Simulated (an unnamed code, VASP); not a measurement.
# HfO2 in two plane-wave programs

Wanted: the spread between two codes on one cell, functional and k mesh. The cell is a member of a volume series, scaled by 0.98 from a relaxed one, so a pressure remains.

Calculated with the unnamed code; plane waves, with VASP 6.6.1 beside it; zone-centre phonons at LDA.

**1. The structure**

It takes space group P4_2/nmc (No. 137, tetragonal). The conventional cell has a = 3.506 Å, b = 3.506 Å, c = 5.025 Å, α = 90.00°, β = 90.00°, γ = 90.00°. Nearest to Hf lie 8 O at 2.05 to 2.28 Å. Nearest to O lie 4 Hf at 2.05 to 2.28 Å. Farther neighbours and most contacts between anions are not listed.

**2. The unnamed code: zone-centre phonons, LDA, volume scaled by 0.98**

The unnamed code runs on its default PAW (the set named soft_2) files.

Second derivatives magnify differences that forces hide, and they need a tight electronic threshold.

Contents of input.yaml:

```yaml
crystal:
  lattice:
    - [3.50572783, 0.0, 0.0]
    - [0.0, 3.50572783, 0.0]
    - [0.0, 0.0, 5.0253722733]
  atoms:
    - { symbol: Hf, position: [0.5, 0.5, 0.5] }
    - { symbol: Hf, position: [0.0, 0.0, 0.0] }
    - { symbol: O, position: [0.0, 0.5, 0.7106793959] }
    - { symbol: O, position: [0.5, 0.0, 0.7893206041] }
    - { symbol: O, position: [0.5, 0.0, 0.2893206041] }
    - { symbol: O, position: [0.0, 0.5, 0.2106793959] }
hamiltonian:
  xc: lda
  pseudopotentials: { kind: paw }
kpoints:
  mp_grid: { grid: [6, 6, 4] }
scf:
  occupations: { method: gaussian, width: 0.03 }
phonons:
  method: dfpt
  qpoints: [[0, 0, 0]]
```

On the command line:

```sh
$ dft run input.yaml --threads 4 --pin off --max-ram 9216MiB --backend cpu --events-out ev --progress --plain --runs-dir out
```

Numbers of over 12 decimals in the logs are rounded to 6 here.

Log:

```text
zone centre: on kpoints.mp_grid the ground state, and the responses unless they are solved on pairs of k-points, stand on 48 of the mesh's 144 k-points, reduced under 4 symmetry operations, with k and −k counted as one. Each operation leaves every solved displacement unchanged or reverses it
Engine: dft, aarch64-unknown-linux-gnu
Pseudopotentials: kind: paw
Pseudopotential: Hf, paw, valence charge 26, recommended cutoff 420 eV (normal), Hf.paw
Pseudopotential: O, paw, valence charge 6, recommended cutoff 420 eV (normal), O.paw
Functional definition: SPW92
  exchange = slater_x
  correlation = pw_c
Crystal: 6 atoms, lattice volume = 61.762 Å³
Basis set: ecut = 420 eV, 1213 PW (Γ), exchange–correlation on 48×48×72 points (8 copies of the dense FFT grid, shifted against one another)
Bands: 46, of which v1, the nominal top of the filled ones, is band 38 counted from 1 (37 counted from 0)
Symmetry: 16 space group operations
k-points: 48 of 144 (irreducible under 4 space group operations, time reversal used)
Non-local potential: Hf, projectors of the file, l = 0: 3, l = 1: 2, l = 2: 2, l = 3: 3
Non-local potential: O, projectors of the file, l = 0: 2, l = 1: 2, l = 2: 1
PAW form: soft (Blöchl's): semilocal exchange-correlation on the pseudo side does not see the compensation charge
PAW frozen core: Hf, regenerated for the run's functional, and the local potential with it (the file was generated under x = pbe(κ = 0.804, μ = 0.219515), c = pbe(β = 0.066725))
PAW frozen core: O, regenerated for the run's functional, and the local potential with it (the file was generated under x = pbe(κ = 0.804, μ = 0.219515), c = pbe(β = 0.066725))
PAW one-centre angular grid: Hf, 590 points (default); XC on 64 Gauss nodes
PAW one-centre angular grid: O, 110 points (default); XC on 64 Gauss nodes
Initial density: superposition of atomic densities (neutral atoms: chi_scale 0, normalization atom), corrected by the library's trained network
Initial wavefunctions: pseudopotential atomic-orbital guess
Functional: x = slater, c = lda
SCF iter   1: F=—  HF=-33186.109652 eV  |F-HF|=—  |Δ(HF+E_count)|=         —  Δρ=2.04e-2  dr2=2.15e-1  ethr=1.77e-3  ⟨swp⟩=6.0  Hψ=7107  notcnv=0  defer=4
preconditioner: auto → Resta (q_TF=auto, 2.824 Å⁻¹)  ε∞=5.8  [insulator: Δε(μ)=4.184 eV  Ē_g=18.389 eV  σ=0.030 eV  W_gap=1.00  n_scr=20 (ndim 8)  ℏωp=40.1 eV  f_vac=0.050  D(μ)=0.00/eV (n_scr^D=0)  ε∞_Penn≈5.8]
SCF iter   2: F=—  HF=-33186.054568 eV  |F-HF|=—  |Δ(HF+E_count)|=   5.51e-2  Δρ=5.00e-3  dr2=4.73e-3  ethr=2.83e-4  ⟨swp⟩=2.0  Hψ=3672  notcnv=0  defer=190
SCF iter   3: F=—  HF=-33186.053387 eV  |F-HF|=—  |Δ(HF+E_count)|=   1.18e-3  Δρ=2.57e-3  dr2=1.69e-3  ethr=6.22e-6  ⟨swp⟩=2.6  Hψ=3902  notcnv=0  defer=190
SCF iter   4: F=—  HF=-33186.053112 eV  |F-HF|=—  |Δ(HF+E_count)|=   2.75e-4  Δρ=6.97e-4  dr2=1.61e-4  ethr=2.22e-6  ⟨swp⟩=2.0  Hψ=3243  notcnv=0  defer=190
SCF iter   5: F=—  HF=-33186.052935 eV  |F-HF|=—  |Δ(HF+E_count)|=   1.77e-4  Δρ=1.56e-4  dr2=5.89e-6  ethr=2.11e-7  ⟨swp⟩=2.5  Hψ=4005  notcnv=0  defer=190
SCF iter   6: F=—  HF=-33186.052943 eV  |F-HF|=—  |Δ(HF+E_count)|=   7.85e-6  Δρ=1.96e-5  dr2=1.85e-7  ethr=7.75e-9  ⟨swp⟩=2.0  Hψ=3491  notcnv=0  defer=190
SCF iter   7: F=—  HF=-33186.052943 eV  |F-HF|=—  |Δ(HF+E_count)|=   8.55e-8  Δρ=5.42e-6  dr2=1.51e-8  ethr=2.44e-10  ⟨swp⟩=2.0  Hψ=3844  notcnv=0  defer=190
SCF iter   8: F=—  HF=-33186.052943 eV  |F-HF|=—  |Δ(HF+E_count)|=  4.37e-10  Δρ=1.38e-6  dr2=1.31e-9  ethr=1.99e-11  ⟨swp⟩=2.9  Hψ=3832  notcnv=0  defer=190
SCF iter   9: F=—  HF=-33186.052943 eV  |F-HF|=—  |Δ(HF+E_count)|=  2.33e-10  Δρ=3.47e-7  dr2=8.52e-11  ethr=1.73e-12  ⟨swp⟩=2.0  Hψ=3324  notcnv=0  defer=190
SCF iter  10: F=-33186.052943 eV  HF=-33186.052943 eV  |F-HF|=7.28e-12  |Δ(HF+E_count)|=  3.64e-11  Δρ=7.55e-8  dr2=2.97e-12  ethr=1.00e-12  ⟨swp⟩=10.8  Hψ=12162  notcnv=0
SCF 1 converged in 10 iterations: F = -33186.052943 eV  dr2 = 2.97e-12
  greatest PAW one-centre occupation: 0.999 electrons in one spin orbital (limit 2), on the Hf atom at site 1 (counted from 0), in its partial waves of l = 3
DFPT response loops at Γ: preconditioner auto → none (the input reference at scf.mixing.eps_inf says where Resta's filter doesn't serve); β = 0.50; Broyden in place of MSR1
SCF converged after 10 iterations
Free energy (F): -33186.052943 eV
Harris-Foulkes:  -33186.052943 eV  (|F-HF|=7.28e-12)
Internal energy: -33186.052943 eV  (E = F + TS)
E sigma→0 (E₀):  -33186.052943 eV
Fermi energy:    18.403147 eV
--- Per-component energies (eV) ---
  E_band       = 170.002319
  E_kinetic    = 1552.010471
  E_local      = -11234.339449  (includes V_loc(G=0)·N_el)
  E_nonlocal   = -2261.343442
  E_hartree    = 5170.853307
  E_xc         = -888.469470
  E_vxc        = -910.608959  (∫ρ·V_xc dr)
  E_paw        = -13961.619977  (= ΣΔE_a)
  E_vpaw       = 2682.566816  (= ΣTr[D̂ρ^β])
  E_aug_tail   = 0.010233  (compensation charges beyond the density's cutoff)
  E_ewald      = -11568.456787
  E_core_change = 5.302171  (= ΣΔE_core)
  E_smearing   = -0.000000  (= −TS)
  E_closure    = -0.000000  (closes the sum)
  Σ components = -33186.052943   (vs F -33186.052943, Δ=0.00e0)
--- Band table (eV; the first three rows and the last of 48) ---
  k-point 0: bands = [... 34 lower, 15.7958, 15.9763, 15.9763, 15.9932, 20.6099, 20.6579, 21.6056, 22.3760, ... 4 higher]
  k-point 1: bands = [... 34 lower, 15.2551, 15.2551, 16.0160, 16.0160, 20.8662, 20.9611, 21.7443, 22.0677, ... 4 higher]
  k-point 2: bands = [... 34 lower, 15.6060, 15.6060, 16.0474, 16.0474, 21.4192, 21.4192, 21.6236, 21.6236, ... 4 higher]
  k-point 47: bands = [... 34 lower, 14.7540, 14.7540, 16.1962, 16.1962, 22.0882, 22.0882, 22.1131, 22.1131, ... 4 higher]
--- Phonons (Γ-DFPT): 5 representative perturbations + reference, on 48 of 144 k-points (Σ response iterations 19) ---
  k mesh reduced under 4 symmetry operations, with k and −k counted as one. Each operation leaves every solved displacement unchanged or reverses it
  ASR residual: 3.412e-5 → 0.000e0 eV/Å²; symmetrization residual: 4.271e-6 eV/Å²
  ASR residual per site (eV/Å²): 8.20e-6 8.20e-6 3.41e-5 3.41e-5 3.41e-5 3.41e-5
  Γ frequencies (cm⁻¹): 0.00 0.00 0.00 113.59 113.59 150.92 150.92 248.52 274.03 334.96 473.65 473.65 496.19 496.19 629.61 695.07 695.07 702.42
  non-analytic LO–TO correction: not included (Born effective charges unavailable; polar crystals: no LO–TO splitting at Γ)
--- Phonons (arbitrary-q DFPT): 1 explicit q-point ---
  q = [0, 0, 0] (of the zone-centre solve; hermiticity 3.04e-7, symmetrization 4.77e-14): -0.00 -0.00 0.00 113.59 113.59 150.92 150.92 248.52 274.03 334.96 473.65 473.65 496.19 496.19 629.61 695.07 695.07 702.42
  sum rule: each row above includes the acoustic sum rule's correction from the zone centre's row sums; it moved no ω² by more than (0.76 cm⁻¹)²
```

Wall time 24 s (4 threads of Arm Neoverse V1, shared host); peak memory 0.76 GiB; 89 s of CPU time.

The column dr2 measures how far the density is from self-consistency, as an energy; F and HF (Harris–Foulkes) agree once it is small.

(Part 1 of 2 ends here.)

[Lines on the potential files, build, host, timing and source positions are cut from VASP's logs without a mark.]

[Logs are printed without paths, hosts, clocks, repeated set-up lines and the standing remarks that a program may print on its own settings, such as how far it seeks lower states.]

[Hosts, paths, dates, database ids (printed as entryN), source tags and the programs' standing remarks are cut or masked in the printed files.]
